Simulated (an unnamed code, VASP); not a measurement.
# AlHO2 (Pnma): VASP beside the unnamed code

Aim: how closely do two programs agree when they are given the same cell, functional and k mesh? The cell is taken from a series of runs on this material, whose earlier steps may have relaxed, scaled, displaced or heated it; both programs get it as it stands.

Calculated with the unnamed code; plane waves, with VASP 6.6.1 beside it; PBEsol.

### Step 1. Set-up

The structure is orthorhombic, space group Pnma (No. 62). Conventional cell: a = 9.387 Å, b = 2.838 Å, c = 4.386 Å, α = 90.00°, β = 90.00°, γ = 90.00°. Nearest to Al lie 6 O at 1.85 to 1.97 Å. Nearest to H lie 1 O at 1.00 Å. O has 1 H at 1.63 Å and 3 Al at 1.85 to 1.86 Å nearest. Nearest to O lie 1 H at 1.00 Å and 3 Al at 1.97 Å. Farther neighbours and most contacts between anions are not listed.

Coordinates:

```xyz
16
Lattice="9.3871 0.0000 0.0000 0.0000 2.8380 0.0000 0.0000 0.0000 4.3860" Properties=species:S:1:pos:R:3 pbc="T T T"
Al    3.3477    0.7095    1.9763
Al    8.0413    0.7095    0.2167
Al    6.0393    2.1285    2.4097
Al    1.3458    2.1285    4.1693
H     5.5465    0.7095    0.3920
H     0.8529    0.7095    1.8010
H     3.8406    2.1285    3.9940
H     8.5341    2.1285    2.5850
O     6.5496    0.7095    3.4870
O     1.8561    0.7095    3.0920
O     2.8374    2.1285    0.8990
O     7.5310    2.1285    1.2940
O     5.2067    0.7095    1.3341
O     0.5131    0.7095    0.8589
O     4.1804    2.1285    3.0519
O     8.8739    2.1285    3.5271
```

### Step 2. VASP: relaxation of cell and atoms, PBEsol

The relaxed volume is the usual yardstick between codes: in a stiff, nearly cubic crystal its relative difference is about their pressure difference at one cell divided by the bulk modulus.

Lines of VASP's logs that name or quote its potential files are left out.

Input file INCAR:

```
SYSTEM = AlHO2
PREC = Accurate
ENCUT = 600
EDIFF = 1E-07
NELM = 120
ISMEAR = -1
SIGMA = 0.01
LREAL = .FALSE.
ALGO = Normal
GGA = PS
NBANDS = 48
LORBIT = 11
LWAVE = .FALSE.
LCHARG = .FALSE.
ISIF = 3
IBRION = 2
NSW = 80
EDIFFG = -0.005
LASPH = .TRUE.
GGA_COMPAT = .FALSE.
NELMIN = 4
EFERMI = MIDGAP
KPAR = 4
```

Input file POSCAR:

```
AlHO2
1.0
    9.3870700000      0.0000000000      0.0000000000
    0.0000000000      2.8380180000      0.0000000000
    0.0000000000      0.0000000000      4.3859980000
Al H O
4 4 8
Direct
    0.3566310894      0.2499998238      0.4505843368
    0.8566310894      0.2499998238      0.0494156632
    0.6433689106      0.7499998238      0.5494156632
    0.1433689106      0.7499998238      0.9505843368
    0.5908631767      0.2499998238      0.0893764657
    0.0908631767      0.2499998238      0.4106235343
    0.4091368233      0.7499998238      0.9106235343
    0.9091368233      0.7499998238      0.5893764657
    0.6977307083      0.2499998238      0.7950352463
    0.1977307083      0.2499998238      0.7049647537
    0.3022692917      0.7499998238      0.2049647537
    0.8022692917      0.7499998238      0.2950352463
    0.5546624240      0.2499998238      0.3041741013
    0.0546624240      0.2499998238      0.1958258987
    0.4453375760      0.7499998238      0.6958258987
    0.9453374695      0.7499998238      0.8041741013
```

Input file KPOINTS:

```
Automatic mesh
0
Gamma
3 9 6
0 0 0
```

The projector-augmented-wave data sets are Al, H and O (PBE family, release 64).

The run is started by

```bash
mpirun -np 4 vasp_std
```

Numbers of over 12 decimals in the logs are rounded to 6 here.

The log of the run:

```text
[banner, memory and clock lines left out]
running    4 mpi-ranks, on    1 nodes
 distrk:  each k-point on    1 cores,    4 groups
 distr:  one band on    1 cores,    1 groups

 POSCAR found type information on POSCAR AlH O
 POSCAR found :  3 types and      16 ions
|                                                                             |
|               ----> ADVICE to this user running VASP <----                  |
|                                                                             |
|     You enforced a specific xc type in the INCAR file but a different       |
|     [... a line on the potential file left out ...]
|     I HOPE YOU KNOW WHAT YOU ARE DOING!                                     |
|                                                                             |

 LDA part: xc-table for (Slater+PW92), standard interpolation
 POSCAR, INCAR and KPOINTS ok, starting setup
 FFT: planning ... GRIDC
 FFT: planning ... GRID_SOFT
 FFT: planning ... GRID
 WAVECAR not read
 entering main loop
       N       E                     dE             d eps       ncg     rms          rms(c)
DAV:   1     0.316845885223E+03    0.31685E+03   -0.36722E+04  3840   0.143E+03
DAV:   2    -0.100202869376E+03   -0.41705E+03   -0.40368E+03  4728   0.300E+02
DAV:   3    -0.118983950867E+03   -0.18781E+02   -0.18707E+02  4960   0.636E+01
DAV:   4    -0.119139460981E+03   -0.15551E+00   -0.15538E+00  4800   0.655E+00
DAV:   5    -0.119141308126E+03   -0.18471E-02   -0.18470E-02  4624   0.715E-01    0.191E+01
DAV:   6    -0.109490575120E+03    0.96507E+01   -0.29707E+01  4712   0.257E+01    0.692E+00
DAV:   7    -0.109421191194E+03    0.69384E-01   -0.12833E+00  4704   0.489E+00    0.402E+00
DAV:   8    -0.109365114515E+03    0.56077E-01   -0.14556E-01  4608   0.230E+00    0.986E-01
DAV:   9    -0.109360648660E+03    0.44659E-02   -0.31232E-02  4888   0.113E+00    0.285E-01
DAV:  10    -0.109362132083E+03   -0.14834E-02   -0.56172E-03  4424   0.363E-01    0.194E-01
DAV:  11    -0.109362324379E+03   -0.19230E-03   -0.16071E-03  4768   0.273E-01    0.600E-02
DAV:  12    -0.109362316355E+03    0.80236E-05   -0.24827E-04  4904   0.119E-01    0.124E-02
DAV:  13    -0.109362324123E+03   -0.77678E-05   -0.62707E-05  4456   0.383E-02    0.851E-03
DAV:  14    -0.109362323846E+03    0.27689E-06   -0.56219E-06  4752   0.146E-02    0.206E-03
DAV:  15    -0.109362324105E+03   -0.25926E-06   -0.93958E-07  4480   0.540E-03    0.185E-03
DAV:  16    -0.109362324092E+03    0.13824E-07   -0.47378E-08  3152   0.115E-03
   1 F= -.10936232E+03 E0= -.10936232E+03  d E =-.109362E+03
[... from here on, the cycles between the ionic steps are left out ...]
   2 F= -.10927467E+03 E0= -.10927467E+03  d E =0.876561E-01
  18 F= -.10942412E+03 E0= -.10942412E+03  d E =-.117769E-03
  19 F= -.10942412E+03 E0= -.10942412E+03  d E =-.117953E-03
  20 F= -.10942426E+03 E0= -.10942426E+03  d E =-.130736E-03
  21 F= -.10942430E+03 E0= -.10942430E+03  d E =-.175270E-03
  22 F= -.10942440E+03 E0= -.10942440E+03  d E =-.958787E-04
  23 F= -.10942443E+03 E0= -.10942443E+03  d E =-.128905E-03
  24 F= -.10942444E+03 E0= -.10942444E+03  d E =-.138611E-03
  25 F= -.10942447E+03 E0= -.10942447E+03  d E =-.363156E-04
  26 F= -.10942449E+03 E0= -.10942449E+03  d E =-.507447E-04
  27 F= -.10942451E+03 E0= -.10942451E+03  d E =-.243450E-04
  28 F= -.10942451E+03 E0= -.10942451E+03  d E =-.246874E-04
 curvature:  -0.96 expect dE=-0.205E-04 dE for cont linesearch -0.647E-08
 trial: gam= 0.30118 g(F)=  0.182E-04 g(S)=  0.309E-05 ort = 0.114E-05 (trialstep = 0.639E+00)
 search vector abs. value=  0.394E-04
 bond charge predicted
       N       E                     dE             d eps       ncg     rms          rms(c)
DAV:   1    -0.109424521960E+03   -0.83512E-05   -0.31177E-03  3840   0.284E-01    0.179E-02
DAV:   2    -0.109424522185E+03   -0.22523E-06   -0.69132E-05  4840   0.409E-02    0.656E-03
DAV:   3    -0.109424521516E+03    0.66937E-06   -0.22400E-06  4616   0.769E-03    0.263E-03
DAV:   4    -0.109424521379E+03    0.13687E-06   -0.39482E-07  4464   0.336E-03    0.115E-03
DAV:   5    -0.109424521328E+03    0.50537E-07   -0.58984E-08  2632   0.142E-03
  29 F= -.10942452E+03 E0= -.10942452E+03  d E =-.773626E-05
 trial-energy change:   -0.000008  1 .order   -0.000008   -0.000014   -0.000002
 step:   0.7334(harm=  0.7334)  dis= 0.00034  next Energy=  -109.424522 (dE=-0.793E-05)
 reached required accuracy - stopping structural energy minimisation
```

From OUTCAR (step 2):

```text
ion  position               nearest neighbor table
   1  0.357  0.250  0.451-  11 1.85  11 1.85  10 1.86  15 1.97  15 1.97  13 1.97   3 3.07   3 3.07
                             4 3.29   4 3.29   4 3.29   4 3.29
   2  0.857  0.250  0.049-  12 1.85  12 1.85   9 1.86  16 1.97  16 1.97  14 1.97   4 3.07   4 3.07
                             3 3.29   3 3.29   3 3.29   3 3.29
   3  0.643  0.750  0.549-   9 1.85   9 1.85  12 1.86  13 1.97  13 1.97  15 1.97   1 3.07   1 3.07
                             2 3.29   2 3.29   2 3.29   2 3.29
   4  0.143  0.750  0.951-  10 1.85  10 1.85  11 1.86  14 1.97  14 1.97  16 1.97   2 3.07   2 3.07
                             1 3.29   1 3.29   1 3.29   1 3.29
   5  0.591  0.250  0.089-  13 1.00
   6  0.091  0.250  0.411-  14 1.00
   7  0.409  0.750  0.911-  15 1.00
   8  0.909  0.750  0.589-  16 1.00
   9  0.698  0.250  0.795-   3 1.85   3 1.85   2 1.86
  10  0.198  0.250  0.705-   4 1.85   4 1.85   1 1.86
  11  0.302  0.750  0.205-   1 1.85   1 1.85   4 1.86
  12  0.802  0.750  0.295-   2 1.85   2 1.85   3 1.86
  13  0.555  0.250  0.304-   5 1.00   3 1.97   3 1.97   1 1.97
  14  0.055  0.250  0.196-   6 1.00   4 1.97   4 1.97   2 1.97
  15  0.445  0.750  0.696-   7 1.00   1 1.97   1 1.97   3 1.97
  16  0.945  0.750  0.804-   8 1.00   2 1.97   2 1.97   4 1.97

  LATTYP: Found a simple orthorhombic cell.
 ALAT       =     2.8380180000
 B/A-ratio  =     1.5454440388
 C/A-ratio  =     3.3076146804

 Subroutine GETGRP returns: Found  8 space group operations
 (whereof  2 operations were pure point group operations)

The static configuration has the point symmetry S_2 .
 The point group associated with its full space group is D_2h.

 Found     40 irreducible k-points:

   k-points           NKPTS =     40   k-points in BZ     NKDIM =     40   number of bands    NBANDS=     48

   dimension x,y,z NGX =    80 NGY =   24 NGZ =   36
   dimension x,y,z NGXF=   160 NGYF=   48 NGZF=   72

   ENCUT  =  600.0 eV  44.10 Ry    6.64 a.u.  18.75  5.67  8.76*2*pi/ulx,y,z

   NELECT =      64.0000    total number of electrons

 k-points in reciprocal lattice and weights: Automatic mesh
   0.00000000  0.00000000  0.00000000       0.006
   0.33333333  0.00000000  0.00000000       0.012
   0.00000000  0.11111111  0.00000000       0.012
   0.33333333  0.11111111  0.00000000       0.025
   0.00000000  0.22222222  0.00000000       0.012
   0.33333333  0.22222222  0.00000000       0.025
   0.00000000  0.33333333  0.00000000       0.012
   0.33333333  0.33333333  0.00000000       0.025
   0.00000000  0.44444444  0.00000000       0.012
[...]
0.00000000  0.44444444  0.50000000       0.012
   0.33333333  0.44444444  0.50000000       0.025

 average (electrostatic) potential at core
       1 -72.6860       2 -72.6860       3 -72.6860       4 -72.6860       5 -31.8397
       6 -31.8396       7 -31.8397       8 -31.8397       9 -68.4082      10 -68.4081
      11 -68.4082      12 -68.4082      13 -69.3429      14 -69.3429      15 -69.3429
      16 -69.3429

 E-fermi :   7.4140

 k-point     1 :       0.0000    0.0000    0.0000
  band No.  band energies     occupation
    ...
     28       3.8583      2.00000
     29       3.9672      2.00000
     30       4.3057      2.00000
     31       4.3471      2.00000
     32       4.4239      2.00000
     33      10.3915      0.00000
     34      12.9813      0.00000
     35      13.0744      0.00000
     36      13.4848      0.00000
     37      13.6395      0.00000
    ...

 k-point     2 :       0.3333    0.0000    0.0000
  band No.  band energies     occupation
    ...
     28       3.8894      2.00000
     29       3.9445      2.00000
     30       3.9785      2.00000
     31       4.3334      2.00000
     32       4.3618      2.00000
     33      10.8404      0.00000
     34      11.8734      0.00000
     35      13.7468      0.00000
     36      13.8569      0.00000
     37      13.9259      0.00000
    ...

 k-point     3 :       0.0000    0.1111    0.0000
  band No.  band energies     occupation
    ...
     28       3.6148      2.00000
     29       3.7032      2.00000
     30       4.2511      2.00000
     31       4.3243      2.00000
     32       4.3764      2.00000
     33      10.9261      0.00000
     34      13.3103      0.00000
     35      13.3307      0.00000
     36      13.9704      0.00000
     37      14.2522      0.00000
    ...

  Total       -0.0097798      0.0085611     -0.0145694      0.0000000     -0.0000000      0.0000000
  in kB       -0.1343110      0.1175739     -0.2000881      0.0000000     -0.0000000      0.0000000
  external PRESSURE =      -0.0722750 kB  Pullay stress =       0.0000000 kB

  energy-cutoff  :      600.00
  volume of cell :      116.66
      direct lattice vectors                 reciprocal lattice vectors
     9.408030388  0.000000000  0.000000000     0.106292174  0.000000000  0.000000000
     0.000000000  2.845896419 -0.000000000     0.000000000  0.351383133  0.000000000
     0.000000000 -0.000000000  4.357242804     0.000000000  0.000000000  0.229502932

 POSITION                                       TOTAL-FORCE (eV/Angst)
 -----------------------------------------------------------------------------------
      3.37673      0.71147      1.95386        -0.001754      0.000000     -0.001991
      8.08075      0.71147      0.22476        -0.001754     -0.000000      0.001991
      6.03130      2.13442      2.40338         0.001754     -0.000000      0.001991
      1.32728      2.13442      4.13248         0.001754      0.000000     -0.001991
      5.61475      0.71147      0.35462        -0.001155      0.000000      0.000767
      0.91074      0.71147      1.82400        -0.001155      0.000000     -0.000767
      3.79328      2.13442      4.00262         0.001155     -0.000000     -0.000767
      8.49729      2.13442      2.53324         0.001155     -0.000000      0.000767
      6.54278      0.71147      3.50408         0.002327     -0.000000      0.000089
      1.83876      0.71147      3.03178         0.002327      0.000000     -0.000089
      2.86525      2.13442      0.85316        -0.002327      0.000000     -0.000089
      7.56927      2.13442      1.32546        -0.002327     -0.000000      0.000089
      5.23280      0.71147      1.32011         0.000063      0.000000     -0.000962
      0.52878      0.71147      0.85851         0.000063     -0.000000      0.000962
      4.17523      2.13442      3.03713        -0.000063     -0.000000      0.000962
      8.87925      2.13442      3.49873        -0.000063      0.000000     -0.000962
 -----------------------------------------------------------------------------------
    total drift:                                0.002581      0.002439     -0.000050

  FREE ENERGIE OF THE ION-ELECTRON SYSTEM (eV)
  ---------------------------------------------------
  free  energy   TOTEN  =      -109.4245213283 eV

  energy  without entropy=     -109.4245213283  energy(sigma->0) =     -109.42452133

 reached required accuracy - stopping structural energy minimisation

 total charge
# of ion       s       p       d       tot
------------------------------------------
    1        0.310   0.399   0.000   0.709
    2        0.310   0.399   0.000   0.709
    3        0.310   0.399   0.000   0.709
    4        0.310   0.399   0.000   0.709
    5        0.525   0.117   0.000   0.642
    6        0.525   0.117   0.000   0.642
    7        0.525   0.117   0.000   0.642
    8        0.525   0.117   0.000   0.642
    9        1.538   3.608   0.000   5.147
   10        1.538   3.608   0.000   5.147
   11        1.538   3.608   0.000   5.147
   12        1.538   3.608   0.000   5.147
   13        1.542   3.657   0.000   5.199
   14        1.542   3.657   0.000   5.199
   15        1.542   3.657   0.000   5.199
   16        1.542   3.657   0.000   5.199
--------------------------------------------------
tot         15.663  31.120   0.000  46.783

[... 3 further parts left out ...]
```

The run keeps the 8 symmetry operations of its start, so it cannot find a distortion of lower symmetry.

(Continued in part 2 of 2.)

[Lines on the potential files, build, host, timing and source positions are cut from VASP's logs without a mark.]

[Logs are printed without paths, hosts, clocks, repeated set-up lines and the standing remarks that a program may print on its own settings, such as how far it seeks lower states.]

[Hosts, paths, dates, database ids (printed as entryN), source tags and the programs' standing remarks are cut or masked in the printed files.]

[VASP runs that did not converge can be left out without a line of their own.]
